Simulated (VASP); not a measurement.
# Vibrations of Te4Pt3 at several levels of theory

How much do the zone-centre frequencies of Te4Pt3 depend on the functional? The starting structure is a measured crystal structure from the Crystallography Open Database.

Main program and level: VASP 6.6.1; Kohn-Sham DFT with plane waves and PAW; LDA, PBEsol and PBE.

## Step 1: Starting point

The structure is trigonal, space group R-3m (No. 166). The conventional cell has a = 3.988 Å, b = 3.988 Å, c = 35.390 Å, α = 90.00°, β = 90.00°, γ = 120.00°. Nearest to Pt lie 3 Te at 2.64 Å and 3 Pt at 2.73 Å. Pt has 6 Te at 2.67 Å nearest. Te has 3 Pt at 2.67 Å nearest. Nearest to Te lie 3 Pt at 2.64 Å. Farther neighbours and most contacts between anions are not listed.

Structure file:

```cif
data_structure
_symmetry_space_group_name_H-M 'P 1'
_symmetry_Int_Tables_number 1
_cell_length_a 3.9880
_cell_length_b 3.9880
_cell_length_c 12.0193
_cell_angle_alpha 99.550
_cell_angle_beta 90.000
_cell_angle_gamma 120.000
_cell_volume 162.48
loop_
_atom_site_label
_atom_site_type_symbol
_atom_site_fract_x
_atom_site_fract_y
_atom_site_fract_z
_atom_site_occupancy
Pt1 Pt 0.14600 0.29200 0.43800 1
Pt2 Pt 0.85400 0.70800 0.56200 1
Pt3 Pt 0.00000 0.00000 0.00000 1
Te4 Te 0.29500 0.59000 0.88500 1
Te5 Te 0.70500 0.41000 0.11500 1
Te6 Te 0.44300 0.88600 0.32900 1
Te7 Te 0.55700 0.11400 0.67100 1
```

## Step 2: Modes with LDA

LDA, the lowest rung, knows the local density alone. The cell comes from a relaxation at this level, not shown (158.76 Å³).

Contents of INCAR:

```
SYSTEM = Te4Pt3
PREC = Accurate
ENCUT = 450
EDIFF = 1E-08
NELM = 100
ISMEAR = 0
SIGMA = 0.05
LREAL = .FALSE.
ALGO = Normal
GGA = CA
NBANDS = 34
LASPH = .TRUE.
LORBIT = 11
LWAVE = .FALSE.
LCHARG = .FALSE.
KPAR = 8
IBRION = 6
NFREE = 2
POTIM = 0.015
NSW = 1
ISIF = 2
```

Contents of POSCAR:

```
Te4Pt3
1.0
    3.9716359919      0.0000000000      0.0000000000
   -1.9858179959     -3.4395376636      0.0000000000
    0.0000000000      2.2930251090    -11.6217128799
Pt Te
3 4
Direct
    0.1462320466      0.2924640932      0.4386961397
    0.8537679534      0.7075359068      0.5613038603
    0.0000000000      0.0000000000      0.0000000000
    0.2942100851      0.5884201701      0.8826302552
    0.7057899149      0.4115798299      0.1173697448
    0.4448140846      0.8896281691      0.3344422537
    0.5551859154      0.1103718309      0.6655577463
```

Contents of KPOINTS:

```
Automatic mesh
0
Gamma
8 8 8
0 0 0
```

The projector-augmented-wave data sets are Pt and Te (LDA family, release 64).

Run with:

```console
> mpirun -np 8 vasp_std
```

What it wrote:

```text
[banner, memory and clock lines left out]
running    8 mpi-ranks, on    1 nodes
 distrk:  each k-point on    1 cores,    8 groups
 distr:  one band on    1 cores,    1 groups

 POSCAR found type information on POSCAR PtTe
 POSCAR found :  2 types and       7 ions
|                                                                             |
|           W    W    AA    RRRRR   N    N  II  N    N   GGGG   !!!           |
|           W    W   A  A   R    R  NN   N  II  NN   N  G    G  !!!           |
|           W    W  A    A  R    R  N N  N  II  N N  N  G       !!!           |
|           W WW W  AAAAAA  RRRRR   N  N N  II  N  N N  G  GGG   !            |
|           WW  WW  A    A  R   R   N   NN  II  N   NN  G    G                |
|           W    W  A    A  R    R  N    N  II  N    N   GGGG   !!!           |
|                                                                             |
|     For optimal performance we recommend to set                             |
|       NCORE = 2 up to number-of-cores-per-socket                            |
|     NCORE specifies how many cores store one orbital (NPAR=cpu/NCORE).      |
|     This setting can greatly improve the performance of VASP for DFT.       |
|     The default, NCORE=1 might be grossly inefficient on modern             |
|     multi-core architectures or massively parallel machines. Do your        |
|     Unfortunately you need to use the default for GW and RPA                |
|     calculations (for HF NCORE is supported but not extensively tested      |
|     yet).                                                                   |
|                                                                             |

 LDA part: xc-table for (Slater(with rela. corr.)+CA(PZ))
 , standard interpolation
 POSCAR, INCAR and KPOINTS ok, starting setup
 FFT: planning ... GRIDC
 FFT: planning ... GRID_SOFT
 FFT: planning ... GRID
 WAVECAR not read
 entering main loop
       N       E                     dE             d eps       ncg     rms          rms(c)
DAV:   1     0.274660854019E+03    0.27466E+03   -0.21537E+04  4436   0.123E+03
DAV:   2    -0.251021572555E+02   -0.29976E+03   -0.28971E+03  5280   0.241E+02
DAV:   3    -0.414473896287E+02   -0.16345E+02   -0.16012E+02  5352   0.547E+01
DAV:   4    -0.417529479080E+02   -0.30556E+00   -0.30451E+00  5356   0.831E+00
DAV:   5    -0.417589930162E+02   -0.60451E-02   -0.60381E-02  5282   0.118E+00    0.218E+01
DAV:   6    -0.408041606082E+02    0.95483E+00   -0.43024E+00  4724   0.140E+01    0.133E+01
DAV:   7    -0.406571980946E+02    0.14696E+00   -0.16350E+00  4552   0.991E+00    0.419E+00
DAV:   8    -0.405120532772E+02    0.14514E+00   -0.47078E-01  4596   0.535E+00    0.138E+00
DAV:   9    -0.405090330535E+02    0.30202E-02   -0.74077E-02  4834   0.158E+00    0.682E-01
DAV:  10    -0.405084684070E+02    0.56465E-03   -0.62088E-03  5004   0.450E-01    0.252E-01
DAV:  11    -0.405080816330E+02    0.38677E-03   -0.16811E-03  5030   0.280E-01    0.123E-01
DAV:  12    -0.405080467501E+02    0.34883E-04   -0.31239E-04  5106   0.118E-01    0.380E-02
DAV:  13    -0.405080464606E+02    0.28946E-06   -0.26397E-05  4682   0.324E-02    0.218E-02
DAV:  14    -0.405080461112E+02    0.34946E-06   -0.47747E-06  4976   0.108E-02    0.820E-03
DAV:  15    -0.405080459840E+02    0.12715E-06   -0.53700E-07  5152   0.478E-03    0.318E-03
DAV:  16    -0.405080459620E+02    0.21965E-07   -0.95834E-08  4674   0.220E-03    0.193E-03
DAV:  17    -0.405080459540E+02    0.80113E-08   -0.39107E-08  3854   0.116E-03
   1 F= -.40508046E+02 E0= -.40506595E+02  d E =-.290217E-02
[... from here on, the cycles between the ionic steps are left out ...]
   2 F= -.40506674E+02 E0= -.40505234E+02  d E =-.287993E-02
   3 F= -.40506674E+02 E0= -.40505234E+02  d E =-.287992E-02
   4 F= -.40506816E+02 E0= -.40505349E+02  d E =-.293489E-02
   5 F= -.40506793E+02 E0= -.40505359E+02  d E =-.286825E-02
   6 F= -.40506590E+02 E0= -.40505138E+02  d E =-.290408E-02
   7 F= -.40506590E+02 E0= -.40505138E+02  d E =-.290406E-02
   8 F= -.40506671E+02 E0= -.40505218E+02  d E =-.290414E-02
   9 F= -.40506671E+02 E0= -.40505218E+02  d E =-.290414E-02
  10 F= -.40507274E+02 E0= -.40505819E+02  d E =-.291027E-02
  11 F= -.40507274E+02 E0= -.40505819E+02  d E =-.291027E-02
  12 F= -.40507042E+02 E0= -.40505603E+02  d E =-.287737E-02
  13 F= -.40507009E+02 E0= -.40505548E+02  d E =-.292162E-02
  14 F= -.40507210E+02 E0= -.40505758E+02  d E =-.290412E-02
  15 F= -.40507210E+02 E0= -.40505758E+02  d E =-.290411E-02
  16 F= -.40507109E+02 E0= -.40505675E+02  d E =-.286666E-02
 Finite differences progress:
  Degree of freedom:   8/  8
  Displacement:        1/  2
  Total:              15/ 16
 bond charge predicted
       N       E                     dE             d eps       ncg     rms          rms(c)
DAV:   1    -0.405064307115E+02    0.67780E-03   -0.40425E-01  4424   0.256E+00    0.332E-01
DAV:   2    -0.405071716562E+02   -0.74094E-03   -0.11864E-02  5054   0.503E-01    0.174E-01
DAV:   3    -0.405071406477E+02    0.31008E-04   -0.69512E-04  5120   0.197E-01    0.112E-01
DAV:   4    -0.405071227221E+02    0.17926E-04   -0.14122E-04  5194   0.103E-01    0.742E-02
DAV:   5    -0.405071156571E+02    0.70651E-05   -0.33710E-05  5144   0.459E-02    0.930E-03
DAV:   6    -0.405071149823E+02    0.67473E-06   -0.65666E-06  4996   0.176E-02    0.732E-03
DAV:   7    -0.405071149635E+02    0.18836E-07   -0.43781E-07  4852   0.333E-03    0.480E-03
DAV:   8    -0.405071149260E+02    0.37549E-07   -0.12029E-07  4806   0.194E-03    0.213E-03
DAV:   9    -0.405071149141E+02    0.11888E-07   -0.51198E-08  4194   0.150E-03    0.809E-04
DAV:  10    -0.405071149141E+02   -0.49113E-10   -0.80722E-09  2386   0.555E-04
  17 F= -.40507115E+02 E0= -.40505650E+02  d E =-.292942E-02
 Finite differences progress:
  Degree of freedom:   8/  8
  Displacement:        2/  2
  Total:              16/ 16
```

Wall time 16 min (8 MPI ranks of AMD EPYC 7R43, shared host); peak memory 11 GiB.

Lines that name or quote the potential files are left out of all logs, and their timing lines are given in words.

(Part 1 of 3 ends here.)

[Lines on the potential files, build, host, timing and source positions are cut from VASP's logs without a mark.]

[Logs are printed without paths, hosts, clocks, repeated set-up lines and the standing remarks that a program may print on its own settings, such as how far it seeks lower states.]

[Hosts, paths, dates, database ids (printed as entryN), source tags and the programs' standing remarks are cut or masked in the printed files.]
